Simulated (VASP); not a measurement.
# GdHSe (P-6m2) in VASP: single point with PBEsol+U

Aim: the single point of GdHSe with PBEsol+U.

All numbers are computed with VASP 6.6.1; they aren't measurements. Logs are shortened: lines on timing, memory, paths and dates and some standing lists are left out, and cuts for length are marked.

### 1 The cell of the first run

The structure is hexagonal, space group P-6m2 (No. 187). The conventional cell has a = 3.887 Å, b = 3.887 Å, c = 3.951 Å, α = 90.00°, β = 90.00°, γ = 120.00°. Gd (site symmetry -6m2) has 3 H at 2.24 Å and 6 Se at 2.99 Å within 3.0 Å. H (site symmetry -6m2) has 3 Gd at 2.24 Å and 6 Se at 2.99 Å within 3.0 Å. Within 4.0 Å of Se (site symmetry -6m2) lie 6 H at 2.99 Å and 6 Gd at 2.99 Å and 8 Se at 3.89 to 3.95 Å.

### 2 Single point, PBEsol+U, collinear spin, antiferromagnetic start

INCAR reads:

```
PREC     = Accurate       # precision mode
ENCUT    = 520            # plane-wave cutoff, eV
EDIFF    = 1E-6           # SCF threshold, eV
ISMEAR   = 0              # smearing method
SIGMA    = 0.05           # smearing width, eV
LREAL    = F              # projectors in reciprocal space
LASPH    = T              # aspherical terms in the spheres
NELM     = 150            # most SCF steps
ALGO     = Normal         # electronic algorithm
ISIF     = 2              # what is computed and relaxed
LWAVE    = F              # write WAVECAR
LCHARG   = F              # write CHGCAR
ISPIN    = 2              # spin polarisation
MAGMOM   = 7 -7 0 0 0 0   # initial moments
LORBIT   = 11             # projections on sites
LMAXMIX  = 6              # l up to which the mixer works
LDAU     = T              # DFT+U
LDAUTYPE = 2            
LDAUL    = 3 -1 -1        # shell
LDAUU    = 6 0 0          # U, eV
LDAUJ    = 0 0 0        
LDAUPRINT= 1            
GGA      = PS             # functional
NBANDS   = 38             # bands
```

KPOINTS reads:

```
Automatic mesh
0
Gamma
  8 4 6
```

POSCAR reads:

```
GdHSe
1.0
    3.8865174062      0.0000000000      0.0000000000
   -3.8865174062      6.7316456121      0.0000000000
    0.0000000000      0.0000000000      3.9506918837
Gd H Se
2 2 2
Direct
    0.0000000000      0.0000000000      0.0000000000
    0.0000000000      0.5000000000      0.0000000000
    0.3333333333      0.3333333333      0.0000000000
    0.3333333333      0.8333333333      0.0000000000
    0.6666666667      0.1666666667      0.5000000000
    0.6666666667      0.6666666667      0.5000000000
```

Potentials or basis: VASP PAW PBE potentials, release 64 (Gd, H, Se).

On the command line:

```console
> cat potpaw_PBE.64/Gd/POTCAR potpaw_PBE.64/H/POTCAR potpaw_PBE.64/Se/POTCAR > POTCAR
> mpirun -np 1 vasp_std > vasp.out
```

OUTCAR:

```text
PREC = Accurate
   ENCUT = 520
   EDIFF = 1E-6
   ISMEAR = 0
   LREAL = F
   LASPH = T
   NELM = 150
   ISIF = 2
   ISPIN = 2
   LORBIT = 11
   GGA = PS

 ion  position               nearest neighbor table
   1  0.000  0.000  0.000-   6 2.99   6 2.99   5 2.99   5 2.99   5 2.99   5 2.99
   2  0.000  0.500  0.000-   5 2.99   5 2.99   6 2.99   6 2.99   6 2.99   6 2.99
   3  0.333  0.333  0.000-
   4  0.333  0.833  0.000-
   5  0.667  0.167  0.500-   2 2.99   2 2.99   1 2.99   1 2.99   1 2.99   1 2.99
   6  0.667  0.667  0.500-   1 2.99   1 2.99   2 2.99   2 2.99   2 2.99   2 2.99

  LATTYP: Found a simple orthorhombic cell.
 ALAT       =     3.8865174062
 B/A-ratio  =     1.0165120777
 C/A-ratio  =     1.7320508076

  Lattice vectors:

 A1 = (  -3.8865174062,   0.0000000000,   0.0000000000)
 A2 = (   0.0000000000,   0.0000000000,   3.9506918837)
 A3 = (   0.0000000000,   6.7316456121,   0.0000000000)

Analysis of symmetry for initial positions (statically):
=====================================================================
 Subroutine PRICEL returns following result:

  LATTYP: Found a hexagonal cell.
 ALAT       =     3.8865174062
 C/A-ratio  =     1.0165120777
[... 12 lines left out ...]
 Subroutine GETGRP returns: Found  4 space group operations
 (whereof  4 operations were pure point group operations)
 out of a pool of  8 trial point group operations.

The static configuration has the point symmetry C_2v.

Analysis of symmetry for dynamics (positions and initial velocities):
=====================================================================
 Subroutine PRICEL returns following result:

  LATTYP: Found a hexagonal cell.
 ALAT       =     3.8865174062
 C/A-ratio  =     1.0165120777
[... 12 lines left out ...]
 Subroutine GETGRP returns: Found  4 space group operations
 (whereof  4 operations were pure point group operations)
 out of a pool of  8 trial point group operations.

The dynamic configuration has the point symmetry C_2v.

[... 248 lines left out ...]
  o =  0.9912  v =  0.0000  0.0000  0.0000  0.0000  0.0000  0.0000  0.0000 -0.0000 -0.0000  0.0000 -0.0026 -0.0000 -1.0000  0.0000      0.0000  0.0000  0.0000  0.0000  0.0000  0.0000  0.0000  0.0000  0.0000  0.0000  0.0000  0.0000  0.0000  0.0000
  o =  0.9913  v =  0.0000  0.0000  0.0000  0.0000  0.0000  0.0000  0.0000 -0.0000 -0.0000  0.0000  0.0000  0.9997 -0.0000 -0.0247      0.0000  0.0000  0.0000  0.0000  0.0000  0.0000  0.0000  0.0000  0.0000  0.0000  0.0000  0.0000  0.0000  0.0000
  o =  0.9923  v =  0.0000  0.0000  0.0000  0.0000  0.0000  0.0000  0.0000  0.9998  0.0000  0.0220  0.0000  0.0000 -0.0000 -0.0000      0.0000  0.0000  0.0000  0.0000  0.0000  0.0000  0.0000  0.0000  0.0000  0.0000  0.0000  0.0000  0.0000  0.0000

 number of electron      49.9999995 magnetization      -0.0000000

 Free energy of the ion-electron system (eV)
  ---------------------------------------------------
  ext. energy  EPLUGINS =         0.00000000
  ---------------------------------------------------
  free energy    TOTEN  =       -46.64600809 eV

  energy without entropy =      -46.64600809  energy(sigma->0) =      -46.64600809

 E-fermi :   3.6588     XC(G=0): -10.6569

 val. band max:        3.4037898513   @ k =   0.0000   0.0000   0.5000
 cond. band min:       4.8355971302   @ k =   0.0000   0.0000   0.0000
 fundamental gap:      1.4318072788
 Fermi energy:         3.6587851562

 spin component 1

 k-point     1 :       0.0000    0.0000    0.0000
  band No.  band energies     occupation
      1     -41.1884      1.00000
      2     -38.0386      1.00000
      3     -18.6209      1.00000
      4     -18.5027      1.00000
      5     -18.4571      1.00000
      6     -16.4041      1.00000
[... 1913 lines left out ...]
     36       7.6161      0.00000
     37       7.7676      0.00000

 [... further k-points ...]

 [bands above 37 left out]

------------------------ aborting loop because EDIFF is reached ----------------------------------------

  FORCE on cell =-STRESS in cart. coord.  units (eV):
  Direction    XX          YY          ZZ          XY          YZ          ZX
  --------------------------------------------------------------------------------------
  -------------------------------------------------------------------------------------
  Total       -1.8086228     -1.7953888     -2.0672321      0.0000000      0.0000000      0.0000000
  in kB      -28.0351941    -27.8300562    -32.0438583      0.0000000      0.0000000      0.0000000
  external PRESSURE =     -29.3030362 kB  Pullay stress =       0.0000000 kB

 VOLUME and BASIS-vectors are now :
 -----------------------------------------------------------------------------
  energy-cutoff  :      520.00
  volume of cell :      103.36
      direct lattice vectors                 reciprocal lattice vectors
     3.886517406  0.000000000  0.000000000     0.257299761  0.148552086  0.000000000
    -3.886517406  6.731645612  0.000000000     0.000000000  0.148552086  0.000000000
     0.000000000  0.000000000  3.950691884     0.000000000  0.000000000  0.253120220

 POSITION                                       TOTAL-FORCE (eV/Angst)
 -----------------------------------------------------------------------------------
      0.00000      0.00000      0.00000         0.000000     -0.000707      0.000000
     -1.94326      3.36582      0.00000         0.000000     -0.000707      0.000000
      0.00000      2.24388      0.00000         0.000000     -0.005597      0.000000
     -1.94326      5.60970      0.00000         0.000000     -0.005597      0.000000
      1.94326      1.12194      1.97535         0.000000      0.006304      0.000000
      0.00000      4.48776      1.97535         0.000000      0.006304      0.000000
 -----------------------------------------------------------------------------------
    total drift:                               -0.000000     -0.000058      0.000000

  FREE ENERGIE OF THE ION-ELECTRON SYSTEM (eV)
  ---------------------------------------------------
  free  energy   TOTEN  =       -46.6460080933 eV

  energy  without entropy=      -46.6460080933  energy(sigma->0) =      -46.64600809

 total charge

# of ion       s       p       d       f       tot
--------------------------------------------------
    1        2.019   5.608   0.538   6.962  15.127
    2        2.019   5.608   0.538   6.962  15.127
    3        0.536   0.005   0.000   0.000   0.540
    4        0.536   0.005   0.000   0.000   0.540
    5        1.434   2.445   0.019   0.000   3.898
    6        1.434   2.445   0.019   0.000   3.898
--------------------------------------------------
tot          7.979  16.114   1.114  13.923  39.131

 magnetization (x)

# of ion       s       p       d       f       tot
--------------------------------------------------
    1       -0.005  -0.076   0.067   6.902   6.888
    2        0.005   0.076  -0.067  -6.902  -6.888
    3        0.004  -0.000   0.000   0.000   0.004
    4       -0.004   0.000   0.000   0.000  -0.004
    5       -0.001  -0.013   0.001   0.000  -0.014
    6        0.001   0.013  -0.001   0.000   0.014
--------------------------------------------------
tot          0.000   0.000   0.000   0.000   0.000
```

stdout:

```text
POSCAR found type information on POSCAR GdH Se
 POSCAR found :  3 types and       6 ions
 scaLAPACK will be used
 -----------------------------------------------------------------------------
|                                                                             |
|                                                                             |
|     You enforced a specific xc type in the INCAR file but a different       |
|     I HOPE YOU KNOW WHAT YOU ARE DOING!                                     |
|                                                                             |
 -----------------------------------------------------------------------------

 LDA part: xc-table for (Slater+PW92), standard interpolation
 POSCAR, INCAR and KPOINTS ok, starting setup
 FFT: planning ... GRIDC
 FFT: planning ... GRID_SOFT
 FFT: planning ... GRID
 WAVECAR not read
 entering main loop
```

Run time: 20 min. Hardware: 1 thread of Intel Xeon 8481C, shared host; peak memory 0.5 GiB.

What came out:

| Property | Result |
| --- | --- |
| Free energy | -46.6460 eV |
| Pressure | -2.9 GPa |
| Largest force | 0.006 eV/Å |
| Band gap on the k mesh | 1.43 eV |
| Net moment | 0.00 μB per cell |
| Site moments | Gd +6.89, -6.89; H +0.00, -0.00; Se -0.01, +0.01 μB |
| Valence electrons inside the program's atomic spheres | Gd 15.13; H 0.54; Se 3.90 |

Forces on the atoms (eV/Å):
```
Gd   0.000 -0.001  0.000
Gd   0.000 -0.001  0.000
H    0.000 -0.006  0.000
H    0.000 -0.006  0.000
Se   0.000  0.006  0.000
Se   0.000  0.006  0.000
```

Levels at points of the mesh, in eV from the valence-band top:
Spin up:
```
           k point  band 22  band 23  band 24  band 25  band 26  band 27  band 28  band 29
(0.00, 0.00, 0.00)    -1.44    -1.44    -1.38    -1.22     1.43     2.75     3.50     3.70
(0.50, 0.00, 0.00)    -2.02    -1.94    -1.23    -1.20     2.65     2.86     3.40     3.65
(0.00, 0.50, 0.00)    -1.82    -1.73    -1.32    -1.27     2.02     2.29     3.57     3.57
(0.50, 0.50, 0.00)    -2.19    -2.15    -0.88    -0.80     2.28     2.29     2.54     2.81
(0.00, 0.00, 0.50)    -2.20    -1.05    -1.05     0.00     1.94     1.97     3.55     3.65
(0.50, 0.00, 0.50)    -2.71    -2.57    -2.23    -2.16     3.52     3.59     3.88     3.98
(0.00, 0.50, 0.50)    -2.02    -1.77    -1.77    -1.65     2.70     3.11     3.48     3.62
(0.50, 0.50, 0.50)    -2.77    -2.71    -2.10    -1.99     3.60     3.80     3.87     4.00
```
Spin down:
```csv
k point,band 21,band 22,band 23,band 24,band 25,band 26,band 27,band 28,band 29,band 30
"(0.00, 0.00, 0.00)",-1.99,-1.44,-1.44,-1.38,-1.22,1.43,2.75,3.50,3.70,3.70
"(0.50, 0.00, 0.00)",-2.22,-2.02,-1.94,-1.23,-1.20,2.65,2.86,3.40,3.65,3.89
"(0.00, 0.50, 0.00)",-1.84,-1.82,-1.73,-1.32,-1.27,2.02,2.29,3.57,3.57,3.63
"(0.50, 0.50, 0.00)",-2.85,-2.19,-2.15,-0.88,-0.80,2.28,2.29,2.54,2.81,3.62
"(0.00, 0.00, 0.50)",-2.64,-2.20,-1.05,-1.05,0.00,1.94,1.97,3.55,3.65,3.68
"(0.50, 0.00, 0.50)",-3.24,-2.71,-2.57,-2.23,-2.16,3.52,3.59,3.88,3.98,4.03
"(0.00, 0.50, 0.50)",-2.22,-2.02,-1.77,-1.77,-1.65,2.70,3.11,3.48,3.62,3.74
"(0.50, 0.50, 0.50)",-3.46,-2.77,-2.71,-2.10,-1.99,3.60,3.80,3.87,4.00,4.01
```

Eigenvalues of the final occupation matrices:
```
    site  spin  trace                         eigenvalues
site 1 f     1   6.94  0.99 0.99 0.99 0.99 0.99 0.99 0.99
site 1 f     2   0.03  0.00 0.00 0.00 0.00 0.01 0.01 0.01
site 2 f     1   0.03  0.00 0.00 0.00 0.00 0.01 0.01 0.01
site 2 f     2   6.94  0.99 0.99 0.99 0.99 0.99 0.99 0.99
```

Caveat: the antiferromagnetic order is the one typed at the start, and another may lie lower; the PAW data sets were made with another functional, which shifts forces and pressure a little; spin-orbit coupling is left out, which moves the levels of the heavy elements. The state reached can hang on the start; a lower one may exist.
